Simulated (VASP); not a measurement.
**SnS (Herzenbergite): what moves the LDA gap besides the functional**

How far does the LDA gap of SnS (Herzenbergite) depend on cutoff, mesh and cell? The starting structure is a measured crystal structure from the Crystallography Open Database. Cell and atoms stay as given unless a step says otherwise.

Main program and level: VASP 6.6.1; Kohn-Sham DFT with plane waves and PAW; LDA.

The database entry behind the starting cell is an old determination (1935), so it need not match the best structure at ambient conditions.

## Step 1: The structure

The structure is orthorhombic, space group Pnma (No. 62). Conventional cell: a = 11.180 Å, b = 3.980 Å, c = 4.330 Å, α = 90.00°, β = 90.00°, γ = 90.00°. Sn has 3 S at 2.62 to 2.68 Å nearest. Nearest to S lie 3 Sn at 2.62 to 2.68 Å. Farther neighbours and most contacts between anions are not listed.

Coordinates:

```xyz
8
Lattice="11.1800 0.0000 0.0000 0.0000 3.9800 0.0000 0.0000 0.0000 4.3300" Properties=species:S:1:pos:R:3 pbc="T T T"
Sn    4.2708    2.9850    2.6629
Sn    9.8608    2.9850    3.8321
Sn    6.9092    0.9950    1.6671
Sn    1.3192    0.9950    0.4980
S     3.9130    0.9950    0.0953
S     9.5030    0.9950    2.0697
S     7.2670    2.9850    4.2347
S     1.6770    2.9850    2.2603
```

## Step 2: Reference bands

INCAR

```
SYSTEM = SnS
PREC = Accurate
ENCUT = 350
EDIFF = 1E-06
NELM = 100
ISMEAR = 0
SIGMA = 0.03
LREAL = .FALSE.
ALGO = Normal
GGA = CA
NBANDS = 61
LORBIT = 11
LWAVE = .FALSE.
LCHARG = .FALSE.
KPAR = 4
```

POSCAR

```
SnS
1.0
   11.1800000000      0.0000000000      0.0000000000
    0.0000000000      3.9800000000      0.0000000000
    0.0000000000      0.0000000000      4.3300000000
Sn S
4 4
Direct
    0.3820000000      0.7500000000      0.6150000000
    0.8820000000      0.7500000000      0.8850000000
    0.6180000000      0.2500000000      0.3850000000
    0.1180000000      0.2500000000      0.1150000000
    0.3500000000      0.2500000000      0.0220000000
    0.8500000000      0.2500000000      0.4780000000
    0.6500000000      0.7500000000      0.9780000000
    0.1500000000      0.7500000000      0.5220000000
```

KPOINTS

```
Automatic mesh
0
Gamma
2 6 6
0 0 0
```

KPOINTS_OPT

```
Line mode
8
Line-mode
Reciprocal
  0.00000000   0.00000000   0.00000000 GAMMA
  0.00000000   0.50000000   0.00000000 X

  0.00000000   0.50000000   0.00000000 X
  0.00000000   0.50000000   0.50000000 S

  0.00000000   0.50000000   0.50000000 S
  0.00000000   0.00000000   0.50000000 Y

  0.00000000   0.00000000   0.50000000 Y
  0.00000000   0.00000000   0.00000000 GAMMA

  0.00000000   0.00000000   0.00000000 GAMMA
  0.50000000   0.00000000   0.00000000 Z

  0.50000000   0.00000000   0.00000000 Z
  0.50000000   0.50000000   0.00000000 U

  0.50000000   0.50000000   0.00000000 U
  0.50000000   0.50000000   0.50000000 R

  0.50000000   0.50000000   0.50000000 R
  0.50000000   0.00000000   0.50000000 T

  0.50000000   0.00000000   0.50000000 T
  0.50000000   0.00000000   0.00000000 Z

  0.00000000   0.00000000   0.50000000 Y
  0.50000000   0.00000000   0.50000000 T

  0.50000000   0.50000000   0.00000000 U
  0.00000000   0.50000000   0.00000000 X

  0.00000000   0.50000000   0.50000000 S
  0.50000000   0.50000000   0.50000000 R
```

The projector-augmented-wave data sets are Sn_d and S (LDA family, release 64).

The run is started by

```sh
$ mpirun -np 4 vasp_std
```

The program printed:

```text
[banner, memory and clock lines left out]
running    4 mpi-ranks, on    1 nodes
 distrk:  each k-point on    1 cores,    4 groups
 distr:  one band on    1 cores,    1 groups

 POSCAR found type information on POSCAR SnS
 POSCAR found :  2 types and       8 ions
 LDA part: xc-table for (Slater(with rela. corr.)+CA(PZ))
 , standard interpolation
 POSCAR, INCAR and KPOINTS ok, starting setup
 FFT: planning ... GRIDC
 FFT: planning ... GRID_SOFT
 FFT: planning ... GRID
 WAVECAR not read
 entering main loop
       N       E                     dE             d eps       ncg     rms          rms(c)
DAV:   1     0.770789416649E+03    0.77079E+03   -0.28111E+04  4362   0.140E+03
DAV:   2     0.976436753517E+02   -0.67315E+03   -0.63246E+03  3928   0.443E+02
DAV:   3    -0.329044272933E+02   -0.13055E+03   -0.12502E+03  4562   0.161E+02
DAV:   4    -0.414214798050E+02   -0.85171E+01   -0.84175E+01  4632   0.443E+01
DAV:   5    -0.416834167822E+02   -0.26194E+00   -0.26167E+00  4710   0.819E+00    0.113E+01
DAV:   6    -0.404218956394E+02    0.12615E+01   -0.14459E+00  5347   0.642E+00    0.735E+00
DAV:   7    -0.403953490922E+02    0.26547E-01   -0.73272E-01  5048   0.255E+00    0.266E+00
DAV:   8    -0.403799436847E+02    0.15405E-01   -0.67523E-02  5311   0.143E+00    0.479E-01
DAV:   9    -0.403789816445E+02    0.96204E-03   -0.88409E-03  4840   0.548E-01    0.163E-01
DAV:  10    -0.403788602209E+02    0.12142E-03   -0.89348E-04  5311   0.161E-01    0.623E-02
DAV:  11    -0.403788926039E+02   -0.32383E-04   -0.23806E-04  4904   0.528E-02    0.433E-02
DAV:  12    -0.403788716625E+02    0.20941E-04   -0.63301E-05  5255   0.337E-02    0.126E-02
DAV:  13    -0.403788722444E+02   -0.58194E-06   -0.84125E-06  3976   0.144E-02
   1 F= -.40378872E+02 E0= -.40378872E+02  d E =-.293304E-18
 Start KPOINTS_OPT (optional k-point list driver)
k-point batch [1-32\96]
       N       E                     dE             ncg
DAV:   1     0.735506358345E+04   -0.35861E+05     4347
DAV:   2    -0.141838937369E+05   -0.21539E+05     3912
DAV:   3    -0.182761640793E+05   -0.40923E+04     4536
DAV:   4    -0.185418810995E+05   -0.26572E+03     4616
DAV:   5    -0.185498160214E+05   -0.79349E+01     4707
DAV:   6    -0.185501738288E+05   -0.35781E+00     5413
DAV:   7    -0.185501871595E+05   -0.13331E-01     5611
DAV:   8    -0.185501872586E+05   -0.99101E-04     5292
DAV:   9    -0.185501872614E+05   -0.28051E-05     3235
DAV:  10    -0.185501872619E+05   -0.50890E-06     2721
[...]
k-point batch [65-96\96]
       N       E                     dE             ncg
DAV:   1     0.734066639390E+04   -0.42425E+05     4439
DAV:   2    -0.141300720186E+05   -0.21471E+05     3936
DAV:   3    -0.182489136867E+05   -0.41188E+04     4619
DAV:   4    -0.185145595372E+05   -0.26565E+03     4568
DAV:   5    -0.185224764907E+05   -0.79170E+01     4795
DAV:   6    -0.185228633354E+05   -0.38684E+00     5213
DAV:   7    -0.185228794371E+05   -0.16102E-01     5662
DAV:   8    -0.185228796267E+05   -0.18959E-03     5154
DAV:   9    -0.185228796326E+05   -0.59241E-05     3371
DAV:  10    -0.185228796330E+05   -0.44640E-06     2820
```

It took 2.5 min on 4 MPI ranks of AMD EPYC 7R43, shared host; peak memory 1.3 GiB; 9.9 min of CPU time.

Lines that name or quote the potential files are left out of all logs, and their timing lines are given in words.

Parts of OUTCAR (step 2):

```text
ion  position               nearest neighbor table
   1  0.382  0.750  0.615-   8 2.62   5 2.68   5 2.68   5 3.27   5 3.27   3 3.45   3 3.45
   2  0.882  0.750  0.885-   7 2.62   6 2.68   6 2.68   6 3.27   6 3.27   4 3.45   4 3.45
   3  0.618  0.250  0.385-   6 2.62   7 2.68   7 2.68   7 3.27   7 3.27   1 3.45   1 3.45
   4  0.118  0.250  0.115-   5 2.62   8 2.68   8 2.68   8 3.27   8 3.27   2 3.45   2 3.45
   5  0.350  0.250  0.022-   4 2.62   1 2.68   1 2.68   1 3.27   1 3.27
   6  0.850  0.250  0.478-   3 2.62   2 2.68   2 2.68   2 3.27   2 3.27
   7  0.650  0.750  0.978-   2 2.62   3 2.68   3 2.68   3 3.27   3 3.27
   8  0.150  0.750  0.522-   1 2.62   4 2.68   4 2.68   4 3.27   4 3.27

  LATTYP: Found a simple orthorhombic cell.
 ALAT       =     3.9800000000
 B/A-ratio  =     1.0879396985
 C/A-ratio  =     2.8090452261

 Subroutine GETGRP returns: Found  8 space group operations
 (whereof  2 operations were pure point group operations)

The static configuration has the point symmetry S_2 .
 The point group associated with its full space group is D_2h.

 Found     32 irreducible k-points:

   k-points           NKPTS =     32   k-points in BZ     NKDIM =     32   number of bands    NBANDS=     61

   dimension x,y,z NGX =    70 NGY =   24 NGZ =   28
   dimension x,y,z NGXF=   140 NGYF=   48 NGZF=   56

   ENCUT  =  350.0 eV  25.72 Ry    5.07 a.u.  17.05  6.07  6.61*2*pi/ulx,y,z

   NELECT =      80.0000    total number of electrons

 k-points in reciprocal lattice and weights: Automatic mesh
   0.00000000  0.00000000  0.00000000       0.014
   0.50000000  0.00000000  0.00000000       0.014
   0.00000000  0.16666667  0.00000000       0.028
   0.50000000  0.16666667  0.00000000       0.028
   0.00000000  0.33333333  0.00000000       0.028
   0.50000000  0.33333333  0.00000000       0.028
   0.00000000  0.50000000  0.00000000       0.014
   0.50000000  0.50000000  0.00000000       0.014
   0.00000000  0.00000000  0.16666667       0.028
[...]
0.00000000  0.50000000  0.50000000       0.014
   0.50000000  0.50000000  0.50000000       0.014

 average (electrostatic) potential at core
       1-100.4801       2-100.4801       3-100.4801       4-100.4801       5 -85.7522
       6 -85.7522       7 -85.7522       8 -85.7522

 E-fermi :   6.1276

 k-point     1 :       0.0000    0.0000    0.0000
  band No.  band energies     occupation
    ...
     36       3.9277      2.00000
     37       4.2242      2.00000
     38       4.7898      2.00000
     39       5.2489      2.00000
     40       5.5191      2.00000
     41       6.8025      0.00000
     42       8.9398      0.00000
     43       9.0051      0.00000
     44       9.0167      0.00000
     45       9.3204      0.00000
    ...

 k-point     2 :       0.5000    0.0000    0.0000
  band No.  band energies     occupation
    ...
     36       3.7266      2.00000
     37       3.9988      2.00000
     38       3.9988      2.00000
     39       5.4318      2.00000
     40       5.4318      2.00000
     41       8.6371      0.00000
     42       8.6371      0.00000
     43       8.6909      0.00000
     44       8.6909      0.00000
     45       9.9379      0.00000
    ...

 k-point     3 :       0.0000    0.1667    0.0000
  band No.  band energies     occupation
    ...
     36       4.0059      2.00000
     37       4.2213      2.00000
     38       5.2419      2.00000
     39       5.3173      2.00000
     40       5.3926      2.00000
     41       7.0514      0.00000
     42       7.9288      0.00000
     43       8.9400      0.00000
     44       9.0958      0.00000
     45       9.2062      0.00000
    ...

  Total       -2.7494761     -3.3688225     -3.8723899      0.0000000      0.0000000      0.0000000
  in kB      -22.8637657    -28.0140524    -32.2015582      0.0000000      0.0000000      0.0000000
  external PRESSURE =     -27.6931254 kB  Pullay stress =       0.0000000 kB

  energy-cutoff  :      350.00
  volume of cell :      192.67
      direct lattice vectors                 reciprocal lattice vectors
    11.180000000  0.000000000  0.000000000     0.089445438  0.000000000  0.000000000
     0.000000000  3.980000000  0.000000000     0.000000000  0.251256281  0.000000000
     0.000000000  0.000000000  4.330000000     0.000000000  0.000000000  0.230946882

 POSITION                                       TOTAL-FORCE (eV/Angst)
 -----------------------------------------------------------------------------------
      4.27076      2.98500      2.66295        -0.127402     -0.000000      0.132296
      9.86076      2.98500      3.83205        -0.127402     -0.000000     -0.132296
      6.90924      0.99500      1.66705         0.127402      0.000000     -0.132296
      1.31924      0.99500      0.49795         0.127402      0.000000      0.132296
      3.91300      0.99500      0.09526         0.037976     -0.000000     -0.119338
      9.50300      0.99500      2.06974         0.037976     -0.000000      0.119338
      7.26700      2.98500      4.23474        -0.037976     -0.000000      0.119338
      1.67700      2.98500      2.26026        -0.037976     -0.000000     -0.119338
 -----------------------------------------------------------------------------------
    total drift:                                0.000000     -0.000000     -0.000000

  FREE ENERGIE OF THE ION-ELECTRON SYSTEM (eV)
  ---------------------------------------------------
  free  energy   TOTEN  =       -40.3788722444 eV

  energy  without entropy=      -40.3788722444  energy(sigma->0) =      -40.37887224

 total charge
# of ion       s       p       d       tot
------------------------------------------
    1        1.351   0.763  10.004  12.118
    2        1.351   0.763  10.004  12.118
    3        1.351   0.763  10.004  12.118
    4        1.351   0.763  10.004  12.118
    5        1.354   2.321   0.000   3.675
    6        1.354   2.321   0.000   3.675
    7        1.354   2.321   0.000   3.675
    8        1.354   2.321   0.000   3.675
--------------------------------------------------
tot         10.818  12.336  40.017  63.171

[... 3 further parts left out ...]
```

Spin-orbit coupling is off here; with elements this heavy it can split and shift levels by tenths of an eV. At this level the cell is under a tension of 2.8 GPa, so at these settings it is away from equilibrium.

The reference gap is 0.662 eV.

## Step 3: Bands with cell and atoms relaxed by LDA

Against step 2 the input has another starting structure. The cell comes from a relaxation at this level, not shown (182.16 Å³).

INCAR is that of step 2.

POSCAR

```
SnS
1.0
   11.0046045957      0.0000000000      0.0000000000
    0.0000000000      3.9563613273      0.0000000000
    0.0000000000      0.0000000000      4.1839578500
Sn S
4 4
Direct
    0.3821355647      0.7500000000      0.6072263831
    0.8821355647      0.7500000000      0.8927736169
    0.6178644353      0.2500000000      0.3927736169
    0.1178644353      0.2500000000      0.1072263831
    0.3532129635      0.2500000000      0.0237992789
    0.8532129635      0.2500000000      0.4762007211
    0.6467870365      0.7500000000      0.9762007211
    0.1467870365      0.7500000000      0.5237992789
```

KPOINTS is that of step 2.

KPOINTS_OPT is that of step 2.

The run is started by

```sh
$ mpirun -np 4 vasp_std
```

The program printed:

```text
[... set-up lines as in an earlier step ...]
 entering main loop
       N       E                     dE             d eps       ncg     rms          rms(c)
DAV:   1     0.773618735566E+03    0.77362E+03   -0.28131E+04  4376   0.142E+03
DAV:   2     0.987889161380E+02   -0.67483E+03   -0.63226E+03  3928   0.449E+02
DAV:   3    -0.328455427658E+02   -0.13163E+03   -0.12614E+03  4516   0.162E+02
DAV:   4    -0.414128190244E+02   -0.85673E+01   -0.84582E+01  4648   0.444E+01
[...]
DAV:  11    -0.404607322584E+02   -0.29047E-04   -0.24750E-04  5024   0.569E-02    0.395E-02
DAV:  12    -0.404607162919E+02    0.15967E-04   -0.58116E-05  5494   0.329E-02    0.114E-02
DAV:  13    -0.404607165672E+02   -0.27531E-06   -0.79222E-06  4195   0.151E-02
   1 F= -.40460717E+02 E0= -.40460717E+02  d E =-.541749E-14
 Start KPOINTS_OPT (optional k-point list driver)
k-point batch [1-32\96]
       N       E                     dE             ncg
DAV:   1     0.902821241226E+04   -0.34748E+05     4372
DAV:   2    -0.126094383269E+05   -0.21638E+05     3920
DAV:   3    -0.167473124867E+05   -0.41379E+04     4478
DAV:   4    -0.170147290148E+05   -0.26742E+03     4632
[...]
DAV:   8    -0.170231141204E+05   -0.22065E-03     5296
DAV:   9    -0.170231141236E+05   -0.31198E-05     3264
DAV:  10    -0.170231141241E+05   -0.50699E-06     2661
[...]
k-point batch [65-96\96]
       N       E                     dE             ncg
DAV:   1     0.897468501133E+04   -0.42101E+05     4436
DAV:   2    -0.125584775148E+05   -0.21533E+05     3912
DAV:   3    -0.167116789779E+05   -0.41532E+04     4589
DAV:   4    -0.169810140481E+05   -0.26934E+03     4624
[...]
DAV:   8    -0.169894546415E+05   -0.18500E-03     5172
DAV:   9    -0.169894546445E+05   -0.30653E-05     3339
DAV:  10    -0.169894546450E+05   -0.43914E-06     2775
```

Run time: 2.5 min. Hardware: 4 MPI ranks; peak memory 1.3 GiB; 9.7 min of CPU time.

OUTCAR, selected parts (step 3):

```text
  Total       -0.2889852     -0.3107279     -0.2961448      0.0000000      0.0000000      0.0000000
  in kB       -2.5417249     -2.7329595     -2.6046957      0.0000000      0.0000000      0.0000000
  external PRESSURE =      -2.6264600 kB  Pullay stress =       0.0000000 kB

 POSITION                                       TOTAL-FORCE (eV/Angst)
 -----------------------------------------------------------------------------------
      4.20525      2.96727      2.54061        -0.003284      0.000000     -0.000176
      9.70755      2.96727      3.73533        -0.003284     -0.000000      0.000176
      6.79935      0.98909      1.64335         0.003284     -0.000000      0.000176
      1.29705      0.98909      0.44863         0.003284      0.000000     -0.000176
      3.88697      0.98909      0.09958         0.000404     -0.000000     -0.002389
      9.38927      0.98909      1.99240         0.000404     -0.000000      0.002389
      7.11764      2.96727      4.08438        -0.000404      0.000000      0.002389
      1.61533      2.96727      2.19155        -0.000404     -0.000000     -0.002389
 -----------------------------------------------------------------------------------
    total drift:                                0.000000     -0.000000     -0.000000

  FREE ENERGIE OF THE ION-ELECTRON SYSTEM (eV)
  ---------------------------------------------------
  free  energy   TOTEN  =       -40.4607165672 eV

  energy  without entropy=      -40.4607165672  energy(sigma->0) =      -40.46071657

[... 1 part as in an earlier step ...]

[... 2 further parts left out ...]
[key lines of the parts left out:]
E-fermi :   6.9168
```

With cell and atoms relaxed by LDA the gap is 0.490 eV, -0.171 eV from the reference.

## Step 4: Bands with no band path

Against step 2 the input has no band path (also changed: NBANDS).

Changes to INCAR since step 3:

```diff
@@ -10,3 +10,3 @@
 GGA = CA
-NBANDS = 61
+NBANDS = 49
 LORBIT = 11
```

POSCAR

```
SnS
1.0
   11.1800000000      0.0000000000      0.0000000000
    0.0000000000      3.9800000000      0.0000000000
    0.0000000000      0.0000000000      4.3300000000
Sn S
4 4
Direct
    0.3820000000      0.7500000000      0.6150000000
    0.8820000000      0.7500000000      0.8850000000
    0.6180000000      0.2500000000      0.3850000000
    0.1180000000      0.2500000000      0.1150000000
    0.3500000000      0.2500000000      0.0220000000
    0.8500000000      0.2500000000      0.4780000000
    0.6500000000      0.7500000000      0.9780000000
    0.1500000000      0.7500000000      0.5220000000
```

KPOINTS is that of step 3.

The run is started by

```sh
$ mpirun -np 4 vasp_std
```

The program printed:

```text
[... set-up lines as in an earlier step ...]
 entering main loop
       N       E                     dE             d eps       ncg     rms          rms(c)
DAV:   1     0.775210521594E+03    0.77521E+03   -0.29948E+04  3384   0.174E+03
DAV:   2     0.908516634114E+02   -0.68436E+03   -0.66230E+03  3184   0.520E+02
DAV:   3    -0.333147296568E+02   -0.12417E+03   -0.11875E+03  3782   0.189E+02
DAV:   4    -0.413733942809E+02   -0.80587E+01   -0.79499E+01  3719   0.505E+01
[...]
DAV:  11    -0.403788829003E+02   -0.12009E-04   -0.22814E-04  4433   0.722E-02    0.268E-02
DAV:  12    -0.403788719274E+02    0.10973E-04   -0.54437E-05  4080   0.359E-02    0.887E-03
DAV:  13    -0.403788721829E+02   -0.25554E-06   -0.52188E-06  3033   0.128E-02
   1 F= -.40378872E+02 E0= -.40378872E+02  d E =-.734389E-12
```

The job ended after 42 s (4 MPI ranks; peak memory 0.92 GiB).

Parts of OUTCAR (step 4):

```text
  Total       -2.7416746     -3.3606344     -3.8640890      0.0000000     -0.0000000      0.0000000
  in kB      -22.7988908    -27.9459632    -32.1325309      0.0000000     -0.0000000      0.0000000
  external PRESSURE =     -27.6257950 kB  Pullay stress =       0.0000000 kB

 POSITION                                       TOTAL-FORCE (eV/Angst)
 -----------------------------------------------------------------------------------
      4.27076      2.98500      2.66295        -0.126608      0.000000      0.131781
      9.86076      2.98500      3.83205        -0.126608     -0.000000     -0.131781
      6.90924      0.99500      1.66705         0.126608     -0.000000     -0.131781
      1.31924      0.99500      0.49795         0.126608      0.000000      0.131781
      3.91300      0.99500      0.09526         0.037933     -0.000000     -0.119410
      9.50300      0.99500      2.06974         0.037933     -0.000000      0.119410
      7.26700      2.98500      4.23474        -0.037933     -0.000000      0.119410
      1.67700      2.98500      2.26026        -0.037933     -0.000000     -0.119410
 -----------------------------------------------------------------------------------
    total drift:                                0.000000     -0.000000     -0.000000

  FREE ENERGIE OF THE ION-ELECTRON SYSTEM (eV)
  ---------------------------------------------------
  free  energy   TOTEN  =       -40.3788721829 eV

  energy  without entropy=      -40.3788721829  energy(sigma->0) =      -40.37887218

[... 1 part as in an earlier step ...]

[... 2 further parts left out ...]
[key lines of the parts left out:]
E-fermi :   6.0851
```

With no band path the gap is 0.735 eV, +0.074 eV from the reference, read on the mesh alone.

[end of part 1 of 2]

[Lines on the potential files, build, host, timing and source positions are cut from VASP's logs without a mark.]

[Logs are printed without paths, hosts, clocks, repeated set-up lines and the standing remarks that a program may print on its own settings, such as how far it seeks lower states.]

[Hosts, paths, dates, database ids (printed as entryN), source tags and the programs' standing remarks are cut or masked in the printed files.]
